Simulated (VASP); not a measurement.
## Cu2O (Cuprite): structure and properties in VASP

Aim: relax Cu2O (Cuprite) with r2SCAN, compute its properties on that cell and hold them against experiment. The steps: full relaxation (r2SCAN), single point with fields (r2SCAN), bands along the symmetry lines (r2SCAN), density of states (r2SCAN), zone-centre phonons (r2SCAN), independent-particle dielectric function (r2SCAN), band structure (HSE06) and bands along the symmetry lines (TB-mBJ). Left out of this account: 1 further run (core levels: core levels are not valid at this level). The start is a cell from a database of measured crystal structures.

Main program and level: VASP 6.6.1; r2SCAN; plane waves and PAW (Cu, O), in the first sound run; inputs show where later runs differ.

**What experiment says.**

For Cu2O, cuprite, simple cubic (powder, 293 K), “Phonons, Nature of Bonding and Their Relation to Anomalous Thermal Expansion Behavior of M2O (M=Au, Ag, Cu)” (2013, arxiv:1311.4701) quotes earlier work: lattice constant a (cubic lattice parameter) 4.268 Å [room-temperature value, includes thermal expansion effects].

For Cu2O, cuprite (literature value for bulk), “Importance of surface oxygen vacancies for ultrafast hot carrier relaxation and transport in Cu2O” (2021, arxiv:2103.03167) quotes earlier work: band gap (direct band gap, experimental column) 2.17 eV.

Report form: the programs' logs are mostly left out.

The database entry behind the starting cell differs from later determinations by our own check (0.1 to 0.3 % short, probably kX units), so it need not match the best structure at ambient conditions.

### Step 1. The structure

Before any relaxation, the start is as follows. It takes space group Pn-3m (No. 224, cubic). Conventional cell: a = 4.260 Å, b = 4.260 Å, c = 4.260 Å, α = 90.00°, β = 90.00°, γ = 90.00°. Cu has 2 O at 1.84 Å nearest. O has 4 Cu at 1.84 Å nearest. Farther neighbours and most contacts between anions are not listed.

### Step 2. Full relaxation (r2SCAN)

The start need not lie at this functional's minimum. ISIF = 3 frees volume, shape and positions, and EDIFFG sets the threshold on forces and stress at which the search stops. r2SCAN adds the kinetic-energy density, costs more than a GGA and is run with LASPH.

Contents of INCAR:

```
SYSTEM = Cu2O
PREC = Accurate
ENCUT = 520
EDIFF = 1E-06
NELM = 100
ISMEAR = 0
SIGMA = 0.05
LREAL = .FALSE.
ALGO = Normal
METAGGA = R2SCAN
LASPH = .TRUE.
NBANDS = 34
LORBIT = 11
LWAVE = .FALSE.
LCHARG = .FALSE.
KPAR = 4
IBRION = 2
NSW = 60
ISIF = 3
EDIFFG = -0.01
```

Contents of POSCAR:

```
Cu2O
1.0
    4.2600000000      0.0000000000      0.0000000000
    0.0000000000      4.2600000000      0.0000000000
    0.0000000000      0.0000000000      4.2600000000
Cu O
4 2
Direct
    0.2500000000      0.2500000000      0.2500000000
    0.2500000000      0.7500000000      0.7500000000
    0.7500000000      0.7500000000      0.2500000000
    0.7500000000      0.2500000000      0.7500000000
    0.0000000000      0.0000000000      0.0000000000
    0.5000000000      0.5000000000      0.5000000000
```

Contents of KPOINTS:

```
Automatic mesh
0
Gamma
5 5 5
0 0 0
```

PAW data sets: Cu and O (PBE family, release 64).

Launch:

```sh
$ mpirun -np 4 vasp_std
```

Run time: 24 s. Hardware: 4 MPI ranks of AMD EPYC 9R45, shared host; peak memory 0.69 GiB.

The gap is read on the k-mesh alone, so it is an upper bound where the band edges lie off the mesh. The PAW data sets were made with PBE, which is usual practice but a small mismatch for other functionals. The run keeps the 48 symmetry operations of its start, so it cannot find a distortion of lower symmetry.

Little changed from the start: no atom moved by 0.005 Å and no cell edge by 0.1 %.

A gap read on the k-mesh alone can miss the band edges.

This step gave:

```
electrons                       : 56
bands                           : 34
irreducible k-points            : 10
symmetry operations             : 48
free energy (TOTEN)             : -58.2067 eV
Fermi energy                    : 4.847 eV
pressure                        : 0.01522 GPa
metallic                        : no
valence top at k                : 0, 0, 0
conduction bottom at k          : 0, 0, 0
least direct gap at k           : 0, 0, 0
SCF cycles over all ionic steps : 16
gap on the k-mesh               : 0.7651 eV
least direct gap on the k-mesh  : 0.7651 eV
```

It ends with forces that vanish by symmetry and a pressure of 0.02 GPa. The volume lies +0.0 % from that of the database's start.

### Step 3. Single point with fields (r2SCAN)

A single point on the relaxed cell gives a clean self-consistent state, with density, ELF and potential written out.

Edit INCAR of step 2 so:

```diff
@@ -14,7 +14,5 @@
 LWAVE = .FALSE.
-LCHARG = .FALSE.
-KPAR = 4
-IBRION = 2
-NSW = 60
-ISIF = 3
-EDIFFG = -0.01
+LCHARG = .TRUE.
+ISIF = 2
+LELF = .TRUE.
+LVHAR = .TRUE.
```

POSCAR is that of step 2.

KPOINTS is that of step 2.

Launch:

```sh
$ mpirun -np 4 vasp_std
```

Elapsed: 21 s, on 4 MPI ranks; peak memory 0.48 GiB; 82 s of CPU time.

Numbers from this step:

```
SCF cycles   : 16
bands        : 36
Fermi energy : 4.904 eV
pressure     : 0.009626 GPa
```

Valence electrons inside each PAW sphere by angular momentum. Sphere charges, by row:

```csv
atom,s (e),p (e),d (e),tot (e)
Cu1,0.433,0.335,9.248,10.02
Cu2,0.433,0.335,9.248,10.02
Cu3,0.433,0.335,9.248,10.02
Cu4,0.433,0.335,9.248,10.02
O5,1.551,3.511,0,5.062
O6,1.551,3.511,0,5.062
```

Electrostatic potential energy in the ac plane at fractional y = 0.250, with atoms of Cu within 0.2 Å of it. With pseudopotentials it is smooth inside the atoms' cores, unlike the true potential.

Values in eV, 14 rows by 14 columns, each cell a mean:
```
  1   2   2   2   2   2   2   1  -2 -11 -17 -16  -7  -1
  1   2   3   3   3   3   2  -1 -12 -28 -35 -34 -23  -7
  0   2   3   3   3   3   2  -4 -22 -40 -46 -46 -34 -16
  0   2   3   3   3   3   2  -5 -23 -42 -47 -46 -35 -17
  1   2   3   3   3   3   2  -2 -17 -34 -42 -40 -28 -11
  1   2   2   2   2   2   2   0  -5 -17 -23 -22 -12  -2
  2   1   1   0   0   1   1   1   0  -2  -5  -4  -1   1
  1  -2 -11 -17 -16  -7  -1   1   2   2   2   2   2   2
 -1 -12 -28 -35 -34 -23  -7   1   2   3   3   3   3   2
 -4 -22 -40 -46 -46 -34 -16   0   2   3   3   3   3   2
 -5 -23 -42 -47 -46 -35 -17   0   2   3   3   3   3   2
 -2 -17 -34 -42 -40 -28 -11   1   2   3   3   3   3   2
  0  -5 -17 -23 -22 -12  -2   1   2   2   2   2   2   2
  1   0  -2  -5  -4  -1   1   2   1   1   0   0   1   1
```
Columns run along a (4.3 Å; values clipped at the 3rd and 97th percentile), rows up along c (4.3 Å). Atoms in or near the plane, at fractional coordinates: Cu at (0.25, 0.25), Cu at (0.75, 0.75).

ELF in the ac plane at fractional y = 0.250, with atoms of Cu within 0.2 Å of it. It is the smooth field of the valence electrons, not physical close to the nuclei.

Ten even steps from '_' (0.01) to '@' (0.33), each cell a mean:
```
%%##==--------==++**++====++
++==::....::--++**--::..--==
--::..____..--++==______..==
==::..____..--====______::++
==--......::==--==..____--**
==----::::==##**========**++
========--++%%@@**--==++++==
==++**++====++%%##==--------
++**--::..--==++==::....::--
++==______..==--::..____..--
====______::++==::..____..--
--==..____--**==--......::==
**========**++==----::::==##
@@**--==++++==========--++%%
```
Columns run along a (4.3 Å), rows up along c (4.3 Å). Atoms in or near the plane, at fractional coordinates: Cu at (0.25, 0.25), Cu at (0.75, 0.75).

Valence density in the ac plane at fractional y = 0.250, with atoms of Cu within 0.2 Å of it. It is the smooth field of the valence electrons, not physical close to the nuclei.

Ten steps, logarithmic in the rise over the least value, from '0' (0 e/Å³) to '9' (14 e/Å³), each cell a mean:
```
21100001134322
11000001367752
10000002589973
10000002589974
10000012478863
00000112245531
00111122222211
11343222110000
13677521100000
25899731000000
25899741000000
24788631000001
22455310000011
22222110011112
```
Columns run along a (4.3 Å), rows up along c (4.3 Å). Atoms in or near the plane, at fractional coordinates: Cu at (0.25, 0.25), Cu at (0.75, 0.75).

In this run the pressure is 0.01 GPa, small enough to go on.

### Step 4. Bands along the symmetry lines (r2SCAN)

Levels along the symmetry lines show where the bands peak and cross; KPOINTS_OPT computes them in the converged potential.

Contents of INCAR:

```
SYSTEM = Cu2O
PREC = Accurate
ENCUT = 520
EDIFF = 1E-06
NELM = 100
ISMEAR = 0
SIGMA = 0.05
LREAL = .FALSE.
ALGO = Normal
METAGGA = R2SCAN
LASPH = .TRUE.
NBANDS = 44
LORBIT = 11
LWAVE = .FALSE.
LCHARG = .FALSE.
KPAR = 4
```

POSCAR is that of step 3.

KPOINTS is that of step 3.

Contents of KPOINTS_OPT:

```
Line mode
16
Line-mode
Reciprocal
  0.00000000   0.00000000   0.00000000 GAMMA
  0.00000000   0.50000000   0.00000000 X

  0.00000000   0.50000000   0.00000000 X
  0.50000000   0.50000000   0.00000000 M

  0.50000000   0.50000000   0.00000000 M
  0.00000000   0.00000000   0.00000000 GAMMA

  0.00000000   0.00000000   0.00000000 GAMMA
  0.50000000   0.50000000   0.50000000 R

  0.50000000   0.50000000   0.50000000 R
  0.00000000   0.50000000   0.00000000 X

  0.50000000   0.50000000   0.00000000 M
  0.50000000   0.50000000   0.50000000 R
```

Launch:

```sh
$ mpirun -np 4 vasp_std
```

Wall time 1.9 min (4 MPI ranks); peak memory 0.82 GiB.

Numbers from this step:

```
SCF cycles                        : 15
bands                             : 44
Fermi energy                      : 4.806 eV
pressure                          : 0.008460 GPa
least gap on mesh and path        : 0.7650 eV
least direct gap on mesh and path : 0.7651 eV
```

The electronic bands at the labelled points (eV, zero at the valence-band top; v1 is the highest filled band, c1 the lowest empty one):

```csv
point,v4,v3,v2,v1,c1,c2,c3,c4
Γ,-1.65,0.00,0.00,0.00,0.77,1.51,1.51,8.46
0.47 of the way,-1.66,-1.25,-0.13,-0.13,1.24,2.31,2.77,7.57
X,-1.28,-1.28,-0.38,-0.38,2.53,2.53,4.53,4.53
0.53 of the way,-1.33,-1.33,-0.54,-0.54,2.50,2.50,4.21,4.21
M,-1.29,-1.29,-0.66,-0.66,2.21,2.21,4.16,4.16
0.53 of the way,-1.59,-1.23,-0.55,-0.24,1.62,2.78,3.33,6.02
Γ,-1.65,0.00,0.00,0.00,0.77,1.51,1.51,8.46
0.53 of the way,-1.47,-0.88,-0.88,-0.51,2.24,3.47,3.47,4.84
R,-0.94,-0.60,-0.60,-0.60,2.74,2.74,2.74,5.26
0.53 of the way,-1.37,-1.18,-0.64,-0.58,2.59,3.11,3.47,4.81
X,-1.28,-1.28,-0.38,-0.38,2.53,2.53,4.53,4.53
jump to M,-1.29,-1.29,-0.66,-0.66,2.21,2.21,4.16,4.16
0.47 of the way,-1.03,-1.03,-0.80,-0.62,2.03,3.67,3.67,3.69
R,-0.94,-0.60,-0.60,-0.60,2.74,2.74,2.74,5.26
```

Of the projections kept (Cu, O), the largest for each band there; the rest of the weight can lie on other orbitals:

```csv
point,v4,v3,v2,v1,c1,c2,c3,c4
Γ,Cu 1.00,Cu 0.86,Cu 0.86,Cu 0.86,Cu 0.88,Cu 1.00,Cu 1.00,Cu 0.65
X,Cu 0.84,Cu 0.84,Cu 0.88,Cu 0.88,Cu 0.66,Cu 0.66,Cu 1.00,Cu 1.00
M,Cu 0.84,Cu 0.84,Cu 0.88,Cu 0.88,Cu 0.89,Cu 0.89,Cu 0.53,Cu 0.53
Γ,Cu 1.00,Cu 0.86,Cu 0.86,Cu 0.86,Cu 0.88,Cu 1.00,Cu 1.00,Cu 0.65
R,Cu 0.98,Cu 0.92,Cu 0.92,Cu 0.92,Cu 0.58,Cu 0.58,Cu 0.58,Cu 0.65
X,Cu 0.84,Cu 0.84,Cu 0.88,Cu 0.88,Cu 0.66,Cu 0.66,Cu 1.00,Cu 1.00
```

The path finds the gap of the mesh within 0.02 eV, so the mesh comes close to both band edges.

### Step 5. Density of states (r2SCAN)

A density of states needs more k-points than a total energy; ISMEAR = -5 takes tetrahedra, and LORBIT projects the states on the PAW spheres. The mesh is finer than in the run before.

Edit INCAR of step 4 so:

```diff
@@ -5,3 +5,3 @@
 NELM = 100
-ISMEAR = 0
+ISMEAR = -5
 SIGMA = 0.05
@@ -16 +16,2 @@
 KPAR = 4
+NEDOS = 2001
```

POSCAR is that of step 4.

Contents of KPOINTS:

```
Automatic mesh
0
Gamma
8 8 8
0 0 0
```

Launch:

```sh
$ mpirun -np 4 vasp_std
```

It took 63 s on 4 MPI ranks; peak memory 0.88 GiB.

This step gave:

```yaml
irreducible_k_points: 35
free_energy_toten: -58.2093 eV
fermi_energy: 4.599 eV
pressure: -0.03626 GPa
gap_on_the_k_mesh: 0.7650 eV
least_direct_gap_on_the_k_mesh: 0.7650 eV
```

The density of states has structure finer than the step of the table below, so its rows give means over 1 eV, whole bins alone (the curve runs from -12.0 to 7.88 eV). Peaks (eV: height): total -2.6: 28.3, -2.5: 29.8, -2.4: 39.7, -2.2: 28.4, -2.0: 32.5, -1.9: 42.4, -1.7: 22.4; Cu d -2.6: 24.7, -2.5: 26.8, -2.4: 36.8, -2.2: 26.8, -2.0: 31.0, -1.9: 40.7, -1.7: 20.8; O p -7.4: 8.21, -5.9: 7.18, -5.9: 7.61, -1.3: 1.47, -0.6: 1.56.

States under -12.0 eV and over 7.9 eV are left out. The density of states by energy, zero at the valence-band top; means over each step; values in states/eV/cell:

```csv
energy (eV),total,Cu d,O p
-9,0,0,0
-8,0.135,0.0243,0.0596
-7,5.85,1.27,2.67
-6,5.59,0.854,2.88
-5,0.454,0.0484,0.257
-4,0.962,0.506,0.0381
-3,8.78,7.20,0.0806
-2,23.4,21.9,0.279
-1,5.90,4.51,0.578
0,1.61,1.16,0.186
1,0.201,0.112,0.0142
2,1.84,0.591,0.209
3,2.77,0.588,0.432
4,1.72,0.303,0.307
5,1.41,0.237,0.154
6,1.56,0.212,0.122
7,1.74,0.180,0.0971
```

The gap on this mesh is 0.76 eV. In the top eV of the valence band the largest shares in the PAW spheres are Cu d 74 % and O p 10 %. The rest lies in smaller channels or between the spheres.

### Step 6. Zone-centre phonons (r2SCAN)

Zone-centre modes test whether the atoms sit at a minimum within this cell. IBRION = 6 takes the force constants from differences of forces between displaced cells, so the forces must be tight.

Contents of INCAR:

```
SYSTEM = Cu2O
PREC = Accurate
ENCUT = 520
EDIFF = 1E-08
NELM = 100
ISMEAR = 0
SIGMA = 0.05
LREAL = .FALSE.
ALGO = Normal
METAGGA = R2SCAN
LASPH = .TRUE.
NBANDS = 34
LORBIT = 11
LWAVE = .FALSE.
LCHARG = .FALSE.
KPAR = 4
IBRION = 6
NFREE = 2
POTIM = 0.015
ISIF = 2
NSW = 1
```

POSCAR is that of step 5.

Contents of KPOINTS:

```
Automatic mesh
0
Gamma
5 5 5
0 0 0
```

Launch:

```sh
$ mpirun -np 4 vasp_std
```

The job ended after 3.3 min (4 MPI ranks; peak memory 1.1 GiB; 13 min of CPU time).

The last energy, forces, stress and levels in OUTCAR belong to the last displaced cell, not to the cell of POSCAR.

This step gave:

| Property | Result |
| --- | --- |
| bands | 34 |
| irreducible k-points | 10 |
| pressure of the cell | -0.05853 GPa |
| largest force of the cell | 0 eV/Å |

Transverse limit, no LO-TO splitting. The modes at Γ (shares of kinetic energy by element, %) (negative means imaginary):

```csv
mode,frequency (cm⁻¹),symmetry,Cu %,O %
1,-6.2,acoustic,88,12
2,-6.2,acoustic,88,12
3,-6.2,acoustic,88,12
4,73.6,T2u,100,0
5,73.6,T2u,100,0
6,73.6,T2u,100,0
7,89.7,Eu,100,0
8,89.7,Eu,100,0
9,146.0,T1u,89,11
10,146.0,T1u,89,11
11,146.0,T1u,89,11
12,356.6,A2u,100,0
13,526.9,T2g,0,100
14,526.9,T2g,0,100
15,526.9,T2g,0,100
16,649.3,T1u,23,77
17,649.3,T1u,23,77
18,649.3,T1u,23,77
```

Displacements in mode 4 (73.6 cm⁻¹), the largest set to 1:
```
Cu1 -0.21  0.36 -0.16
Cu2  0.21 -0.79  1.00
Cu3 -0.64  0.79  0.16
Cu4  0.64 -0.36 -1.00
O5   0.00  0.00  0.00
O6   0.00  0.00  0.00
```

Displacements in mode 15 (526.9 cm⁻¹), the largest set to 1:
```
Cu1  0.00  0.00  0.00
Cu2  0.00  0.00  0.00
Cu3  0.00  0.00  0.00
Cu4  0.00  0.00  0.00
O5  -0.22  0.75  1.00
O6   0.22 -0.75 -1.00
```

The three acoustic modes lie within 6.2 cm⁻¹ of zero, and all others are real. By the characters of their eigenvectors the optical modes sort into (cm⁻¹) Raman active: T2g 527; infrared active: T1u 146, T1u 649; silent: T2u 74, Eu 90, A2u 357. With a centre of inversion no mode is active in both.

### Step 7. Independent-particle dielectric function (r2SCAN)

LOPTICS sums transitions from filled to empty bands. The mesh is finer than in the run before. NBANDS is raised for it.

Contents of INCAR:

```
SYSTEM = Cu2O
PREC = Accurate
ENCUT = 520
EDIFF = 1E-06
NELM = 100
ISMEAR = 0
SIGMA = 0.05
LREAL = .FALSE.
ALGO = Normal
METAGGA = R2SCAN
LASPH = .TRUE.
NBANDS = 76
LORBIT = 11
LWAVE = .FALSE.
LCHARG = .FALSE.
KPAR = 4
LOPTICS = .TRUE.
NEDOS = 1500
CSHIFT = 0.1
```

POSCAR is that of step 6.

Contents of KPOINTS:

```
Automatic mesh
0
Gamma
8 8 8
0 0 0
```

Launch:

```sh
$ mpirun -np 4 vasp_std
```

The job ended after 1.8 min (4 MPI ranks; peak memory 1.6 GiB).

With so small a gap the low-energy part of the spectrum hangs on the few k-points near the gap and is not converged. These are independent-particle spectra without excitons or local fields, and fine structure depends on the mesh and on CSHIFT.

This step gave:

| Item | Value |
| --- | --- |
| SCF cycles | 16 |
| bands | 76 |
| irreducible k-points | 35 |
| Fermi energy | 4.831 eV |
| pressure | -0.07498 GPa |
| gap on the k-mesh | 0.7651 eV |
| least direct gap on the k-mesh | 0.7651 eV |

The imaginary dielectric function, xx has structure finer than the step of the table below, so its rows give means over 1 eV, whole bins alone (the curve runs from 0 to 25.0 eV). Peaks (eV: height): 3.4: 12.5, 3.9: 11.5.

The imaginary dielectric function, xx by photon energy; means over each step:

```csv
photon energy (eV),"imaginary dielectric function, xx"
1,0.404
2,2.60
3,8.46
4,10.2
5,5.82
6,3.43
7,2.56
8,3.08
9,2.38
10,2.04
11,1.84
12,1.66
13,1.31
14,1.23
15,1.04
16,1.07
17,0.957
18,0.960
19,0.993
20,0.847
21,0.685
22,0.628
23,0.524
24,0.551
```

The real dielectric function, xx by photon energy:

photon energy (eV), real dielectric function, xx and a bar from the least value:
```
      0.0        8.1 #####################
      0.5        8.3 ######################
      1.0        8.9 #######################
      1.5       10.1 ##########################
      2.0        9.7 #########################
      2.5       12.1 ##############################
      3.0       11.0 ############################
      3.5        4.6 ##############
      4.0        2.9 ##########
      4.5       -0.5 ###
      5.0       -2.0 
      5.5       -0.2 ####
      6.0       -0.6 ###
      6.5        0.3 #####
      7.0        0.3 #####
      7.5        1.2 #######
      8.0        0.9 ######
      8.5        0.2 #####
      9.0        0.0 ####
      9.5        0.5 #####
     10.0        0.3 #####
     10.5        0.3 #####
     11.0        0.6 #####
     11.5        0.2 #####
     12.0        0.7 ######
     12.5        0.0 ####
     13.0        0.3 #####
     13.5        0.5 #####
     14.0        0.3 #####
     14.5        0.4 #####
     15.0        0.6 #####
     15.5        0.6 #####
     16.0        0.5 #####
     16.5        0.5 #####
     17.0        0.6 #####
     17.5        0.6 #####
     18.0        0.6 ######
     18.5        0.6 ######
     19.0        0.4 #####
     19.5        0.4 #####
     20.0        0.3 #####
     20.5        0.4 #####
     21.0        0.5 #####
     21.5        0.5 #####
     22.0        0.5 #####
     22.5        0.5 #####
     23.0        0.5 #####
     23.5        0.7 ######
     24.0        0.6 #####
     24.5        0.6 ######
```

The mean of ε2 over directions passes 5 % of its top at 1.35 eV, against a least direct gap of 0.77 eV on this mesh, so the first direct transitions are weak, forbidden or few.

### Step 8. Starting orbitals for the hybrid

A hybrid converges badly from random orbitals, so a cheap semilocal run writes a WAVECAR on the same mesh first.

Contents of INCAR:

```
SYSTEM = Cu2O
PREC = Accurate
ENCUT = 520
EDIFF = 1E-05
NELM = 100
ISMEAR = 0
SIGMA = 0.05
LREAL = .FALSE.
ALGO = Normal
METAGGA = R2SCAN
LASPH = .TRUE.
NBANDS = 34
LORBIT = 11
LWAVE = .TRUE.
LCHARG = .FALSE.
KPAR = 2
NCORE = 2
```

POSCAR is that of step 7.

Contents of KPOINTS:

```
Automatic mesh
0
Gamma
3 3 3
0 0 0
```

Launch:

```sh
$ mpirun -np 4 vasp_std
```

Run time: 11 s. Hardware: 4 MPI ranks; peak memory 0.59 GiB.

This step gave:

```yaml
scf_cycles: 15
bands: 34
irreducible_k_points: 4
free_energy_toten: -58.1781 eV
fermi_energy: 4.856 eV
pressure: 0.3435 GPa
gap_on_the_k_mesh: 0.7659 eV
least_direct_gap_on_the_k_mesh: 0.7659 eV
```

The run ends at a pressure of 0.34 GPa.

(Part 1 of 2 ends here.)

[Lines on the potential files, build, host, timing and source positions are cut from VASP's logs without a mark.]

[Logs are printed without paths, hosts, clocks, repeated set-up lines and the standing remarks that a program may print on its own settings, such as how far it seeks lower states.]

[Hosts, paths, dates, database ids (printed as entryN), source tags and the programs' standing remarks are cut or masked in the printed files.]

[A measured line is paired with the nearest computed mode of its activity, which favours agreement.]

[In band tables of VASP the shares of atoms and orbitals are scaled to a sum of 1 inside the atoms' spheres.]
